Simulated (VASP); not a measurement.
# Interstitial B in a supercell of Ta2N

Aim: the formation energy and local structure of interstitial B in Ta2N. The start is a computed cell from the Materials Project.

Calculated with VASP 6.6.1; PBE; plane waves and PAW (Ta, N), in the first sound run; inputs show where later runs differ.

### 1. The host crystal

It takes space group P-3m1 (No. 164, trigonal). Conventional cell: a = 3.113 Å, b = 3.113 Å, c = 4.870 Å, α = 90.00°, β = 90.00°, γ = 120.00°. Nearest to Ta lie 3 N at 2.18 Å. N has 6 Ta at 2.18 Å nearest. Farther neighbours and most contacts between anions are not listed.

Coordinates:

```
Ta N
1.0
     3.11286    0.00000    0.00000
    -1.55643    2.69582    0.00000
     0.00000    0.00000    4.86984
Ta N
2 1
Direct
  0.33333 0.66667 0.25471
  0.66667 0.33333 0.74529
  0.00000 0.00000 0.00000
```

### 2. Relaxing the host crystal

The later steps need the crystal at this functional's own lattice; a raised cutoff keeps the stress reliable while the cell changes.

Input file INCAR:

```
SYSTEM = Ta2N
PREC = Accurate
ENCUT = 520
EDIFF = 1E-06
NELM = 120
ISMEAR = 0
SIGMA = 0.05
LREAL = .FALSE.
ALGO = Normal
GGA = PE
NBANDS = 13
LASPH = .TRUE.
LORBIT = 11
LWAVE = .FALSE.
LCHARG = .FALSE.
KPAR = 4
IBRION = 2
NSW = 40
ISIF = 3
EDIFFG = -0.02
POTIM = 0.4
```

Input file POSCAR:

```
Ta2N
1.0
    3.1128615060      0.0000000000      0.0000000000
   -1.5564307530      2.6958171426      0.0000000000
    0.0000000000      0.0000000000      4.8698410000
Ta N
2 1
Direct
    0.3333333333      0.6666666667      0.2547110000
    0.6666666667      0.3333333333      0.7452890000
    0.0000000000      0.0000000000      0.0000000000
```

Input file KPOINTS:

```
Automatic mesh
0
Gamma
7 7 4
0 0 0
```

Potentials, in the order of the species: Ta and N (PBE family, release 64).

Command:

```
$ mpirun -np 4 vasp_std
```

The log of the run:

```text
[banner, memory and clock lines left out]
running    4 mpi-ranks, on    1 nodes
 distrk:  each k-point on    1 cores,    4 groups
 distr:  one band on    1 cores,    1 groups

 POSCAR found type information on POSCAR TaN
 POSCAR found :  2 types and       3 ions
 LDA part: xc-table for (Slater+PW92), standard interpolation
 POSCAR, INCAR and KPOINTS ok, starting setup
 FFT: planning ... GRIDC
 FFT: planning ... GRID_SOFT
 FFT: planning ... GRID
 WAVECAR not read
 entering main loop
       N       E                     dE             d eps       ncg     rms          rms(c)
DAV:   1     0.276126700714E+02    0.27613E+02   -0.64043E+03   728   0.987E+02
DAV:   2    -0.344485880735E+02   -0.62061E+02   -0.56982E+02   983   0.177E+02
DAV:   3    -0.378070431988E+02   -0.33585E+01   -0.32098E+01  1033   0.397E+01
DAV:   4    -0.378601908169E+02   -0.53148E-01   -0.53039E-01   878   0.497E+00
DAV:   5    -0.378612151698E+02   -0.10244E-02   -0.10232E-02  1069   0.535E-01    0.265E+01
DAV:   6    -0.350025053875E+02    0.28587E+01   -0.15585E+01   959   0.252E+01    0.127E+01
DAV:   7    -0.346014269502E+02    0.40108E+00   -0.15678E+00   828   0.930E+00    0.674E+00
DAV:   8    -0.345096165512E+02    0.91810E-01   -0.32109E-01   898   0.391E+00    0.493E-01
DAV:   9    -0.345030663256E+02    0.65502E-02   -0.49690E-02   929   0.135E+00    0.226E-01
DAV:  10    -0.345019869856E+02    0.10793E-02   -0.59431E-03   918   0.540E-01    0.626E-02
DAV:  11    -0.345018987086E+02    0.88277E-04   -0.37662E-04   961   0.149E-01    0.275E-02
DAV:  12    -0.345019002696E+02   -0.15611E-05   -0.50578E-05   915   0.461E-02    0.743E-03
DAV:  13    -0.345018996414E+02    0.62821E-06   -0.18295E-06   689   0.923E-03
   1 F= -.34501900E+02 E0= -.34501397E+02  d E =-.345019E+02
 curvature:   0.00 expect dE= 0.000E+00 dE for cont linesearch  0.000E+00
 trial: gam= 0.00000 g(F)=  0.271E-04 g(S)=  0.160E-01 ort = 0.000E+00 (trialstep = 0.100E+01)
 search vector abs. value=  0.161E-01
 bond charge predicted
       N       E                     dE             d eps       ncg     rms          rms(c)
DAV:   1    -0.345124844949E+02   -0.10584E-01   -0.55114E-01   728   0.626E+00    0.152E+00
DAV:   2    -0.344996924414E+02    0.12792E-01   -0.59286E-02   953   0.168E+00    0.880E-01
DAV:   3    -0.344984732951E+02    0.12191E-02   -0.51548E-03   896   0.569E-01    0.420E-01
DAV:   4    -0.344981176351E+02    0.35566E-03   -0.93481E-04   957   0.196E-01    0.363E-02
DAV:   5    -0.344981068750E+02    0.10760E-04   -0.71674E-05   939   0.572E-02    0.201E-02
DAV:   6    -0.344981095606E+02   -0.26856E-05   -0.99654E-06   868   0.238E-02    0.524E-03
DAV:   7    -0.344981087543E+02    0.80627E-06   -0.12307E-06   504   0.707E-03
   2 F= -.34498109E+02 E0= -.34497714E+02  d E =0.379089E-02
[...]
3 F= -.34505244E+02 E0= -.34504825E+02  d E =-.334397E-02
[...]
4 F= -.34505835E+02 E0= -.34505435E+02  d E =-.591473E-03
[...]
5 F= -.34505854E+02 E0= -.34505452E+02  d E =-.610041E-03
 curvature:  -0.42 expect dE=-0.147E-04 dE for cont linesearch -0.170E-08
 trial: gam= 0.00967 g(F)=  0.310E-04 g(S)=  0.435E-05 ort = 0.271E-05 (trialstep = 0.856E+00)
 search vector abs. value=  0.355E-04
 bond charge predicted
       N       E                     dE             d eps       ncg     rms          rms(c)
DAV:   1    -0.345058757007E+02   -0.21130E-04   -0.17894E-03   728   0.256E-01    0.166E-02
DAV:   2    -0.345058709283E+02    0.47723E-05   -0.26035E-05  1095   0.383E-02    0.785E-03
DAV:   3    -0.345058700717E+02    0.85666E-06   -0.12981E-06   609   0.897E-03
   6 F= -.34505870E+02 E0= -.34505472E+02  d E =-.164167E-04
 trial-energy change:   -0.000016  1 .order   -0.000017   -0.000030   -0.000004
 step:   0.9986(harm=  0.9986)  dis= 0.00076  next Energy=   -34.505871 (dE=-0.177E-04)
 reached required accuracy - stopping structural energy minimisation
```

Wall time 21 s (4 MPI ranks of Intel Xeon Platinum 8259CL at 2.50GHz (Skylake/Cascade Lake), shared host); peak memory 0.65 GiB.

Lines that name or quote the potential files are left out of all logs, and their timing lines are given in words.

Parts of OUTCAR (step 2):

```text
ion  position               nearest neighbor table
   1  0.333  0.667  0.255-   3 2.18   3 2.18   3 2.18   2 2.99   2 2.99   2 2.99   2 3.06   2 3.06
                             2 3.06
   2  0.667  0.333  0.745-   3 2.18   3 2.18   3 2.18   1 2.99   1 2.99   1 2.99   1 3.06   1 3.06
                             1 3.06
   3  0.000  0.000  0.000-   1 2.18   2 2.18   1 2.18   2 2.18   2 2.18   1 2.18

  LATTYP: Found a hexagonal cell.
 ALAT       =     3.1128615060
 C/A-ratio  =     1.5644258476

 Subroutine GETGRP returns: Found 12 space group operations
 (whereof 12 operations were pure point group operations)

The static configuration has the point symmetry D_3d.

 Found     28 irreducible k-points:

   k-points           NKPTS =     28   k-points in BZ     NKDIM =     28   number of bands    NBANDS=     13

   dimension x,y,z NGX =    24 NGY =   24 NGZ =   36
   dimension x,y,z NGXF=    48 NGYF=   48 NGZF=   72

   ENCUT  =  520.0 eV  38.22 Ry    6.18 a.u.   5.79  5.79  9.05*2*pi/ulx,y,z

   NELECT =      15.0000    total number of electrons

 k-points in reciprocal lattice and weights: Automatic mesh
   0.00000000  0.00000000  0.00000000       0.005
   0.14285714  0.00000000  0.00000000       0.031
   0.28571429 -0.00000000  0.00000000       0.031
   0.42857143  0.00000000  0.00000000       0.031
   0.14285714  0.14285714  0.00000000       0.031
   0.28571429  0.14285714  0.00000000       0.061
   0.42857143  0.14285714  0.00000000       0.031
   0.28571429  0.28571429  0.00000000       0.031
   0.00000000  0.00000000  0.25000000       0.010
[...]
0.42857143  0.14285714  0.50000000       0.031
   0.28571429  0.28571429  0.50000000       0.031

 average (electrostatic) potential at core
       1 -34.5194       2 -34.5194       3 -63.1462

 E-fermi :   7.8625

 k-point     1 :       0.0000    0.0000    0.0000
  band No.  band energies     occupation
    ...
      4       1.6559      2.00000
      5       2.8553      2.00000
      6       7.1816      2.00000
      7       7.5499      2.00000
      8       7.5499      2.00000
      9       7.9913      0.00027
     10       7.9913      0.00027
     11       8.0633      0.00000
     12       8.9477      0.00000
     13       8.9477      0.00000

 k-point     2 :       0.1429    0.0000    0.0000
  band No.  band energies     occupation
    ...
      4       1.6537      2.00000
      5       3.7762      2.00000
      6       5.7855      2.00000
      7       6.7597      2.00000
      8       7.6223      2.00000
      9       7.9814      0.00077
     10       8.1053      0.00000
     11       9.2411      0.00000
     12      10.0011      0.00000
     13      10.3580      0.00000

 k-point     3 :       0.2857   -0.0000    0.0000
  band No.  band energies     occupation
    ...
      3       0.7440      2.00000
      4       1.5390      2.00000
      5       3.9256      2.00000
      6       4.9766      2.00000
      7       5.9550      2.00000
      8       8.0855      0.00000
      9       9.2258      0.00000
     10       9.6110      0.00000
     11       9.8323      0.00000
     12      11.3615      0.00000
    ...

  Total       -0.0026807     -0.0026807     -0.0087973      0.0000000     -0.0000000      0.0000000
  in kB       -0.1058934     -0.1058934     -0.3475160      0.0000000     -0.0000000      0.0000000
  external PRESSURE =      -0.1864343 kB  Pullay stress =       0.0000000 kB

  energy-cutoff  :      520.00
  volume of cell :       40.56
      direct lattice vectors                 reciprocal lattice vectors
     3.113194143  0.000000000  0.000000000     0.321213504  0.185452703 -0.000000000
    -1.556597072  2.696105215 -0.000000000     0.000000000  0.370905406 -0.000000000
     0.000000000  0.000000000  4.832167707     0.000000000  0.000000000  0.206946460

 POSITION                                       TOTAL-FORCE (eV/Angst)
 -----------------------------------------------------------------------------------
     -0.00000      1.79740      1.23053         0.000000     -0.000000     -0.004204
      1.55660      0.89870      3.60164        -0.000000      0.000000      0.004204
     -1.55660      2.69611     -0.00000         0.000000     -0.000000      0.000000
 -----------------------------------------------------------------------------------
    total drift:                               -0.000000      0.000000     -0.000000

  FREE ENERGIE OF THE ION-ELECTRON SYSTEM (eV)
  ---------------------------------------------------
  free  energy   TOTEN  =       -34.5058700717 eV

  energy  without entropy=      -34.5050744278  energy(sigma->0) =      -34.50547225

 reached required accuracy - stopping structural energy minimisation

 total charge
# of ion       s       p       d       tot
------------------------------------------
    1        0.608   0.860   3.405   4.874
    2        0.608   0.860   3.405   4.874
    3        1.245   2.501   0.000   3.746
--------------------------------------------------
tot          2.462   4.221   6.810  13.493

[... 3 further parts left out ...]
```

CONTCAR:

```
Ta2N
   1.00000000000000
     3.1131941431078993    0.0000000000000000    0.0000000000000000
    -1.5565970715539497    2.6961052147856650   -0.0000000000000000
     0.0000000000000000    0.0000000000000000    4.8321677071745404
  Ta              N
     2     1
Direct
     0.3333333332999970    0.6666666667000030    0.2546539051477333
     0.6666666667000030    0.3333333332999970    0.7453460948522667
     0.0000000000000000    1.0000000000000000    0.0000000000000000
```

This run has no spin polarisation. Its electron count is odd, so without a moment it is a metal by construction. The k-mesh is coarse for a metal. The data set Ta keeps the semicore shell frozen, which is cheaper and a little less accurate. The run keeps the 12 symmetry operations of its start, so it cannot find a distortion of lower symmetry.

Relaxation path:

```tsv
step	energy less that of the first step (eV)	largest force (eV/Å)	pressure (GPa)	volume (Å³)
1	0.0000	0.0187	-2.22	40.87
2	0.0038	0.1011	4.38	39.98
3	-0.0033	0.0250	0.38	40.50
4	-0.0039	0.0278	-0.02	40.55
5	-0.0040	0.0200	0.04	40.54
6	-0.0040	0.0042	-0.02	40.56
```

```tsv
conventional cell, symmetrised	before	after	change
a (Å)	3.113	3.113	+0.0 %
b (Å)	3.113	3.113	+0.0 %
c (Å)	4.870	4.832	-0.8 %
volume (Å³/atom)	13.62	13.52	-0.8 %
```

Final coordinates:

```cif
data_structure
_symmetry_space_group_name_H-M 'P 1'
_symmetry_Int_Tables_number 1
_cell_length_a 3.1132
_cell_length_b 3.1132
_cell_length_c 4.8322
_cell_angle_alpha 90.000
_cell_angle_beta 90.000
_cell_angle_gamma 120.000
_cell_volume 40.56
loop_
_atom_site_label
_atom_site_type_symbol
_atom_site_fract_x
_atom_site_fract_y
_atom_site_fract_z
_atom_site_occupancy
Ta1 Ta 0.33333 0.66667 0.25465 1
Ta2 Ta 0.66667 0.33333 0.74535 1
N3 N 0.00000 0.00000 0.00000 1
```

This step gave:

```yaml
electronic_cycles: 38
electrons: 15
free_energy_toten: -34.51 eV
energy_at_zero_smearing: -34.51 eV
fermi_energy: 7.862 eV
metallic: yes
```

The run ended after 6 ionic steps, 0.004 eV below its first step, once forces and stress met EDIFFG = -0.02.

(Part 1 of 5 ends here.)

[Lines on the potential files, build, host, timing and source positions are cut from VASP's logs without a mark.]

[Logs are printed without paths, hosts, clocks, repeated set-up lines and the standing remarks that a program may print on its own settings, such as how far it seeks lower states.]

[Hosts, paths, dates, database ids (printed as entryN), source tags and the programs' standing remarks are cut or masked in the printed files.]

[Runs that stopped without an error message from VASP are left out.]

[In band tables of VASP the shares of atoms and orbitals are scaled to a sum of 1 inside the atoms' spheres.]
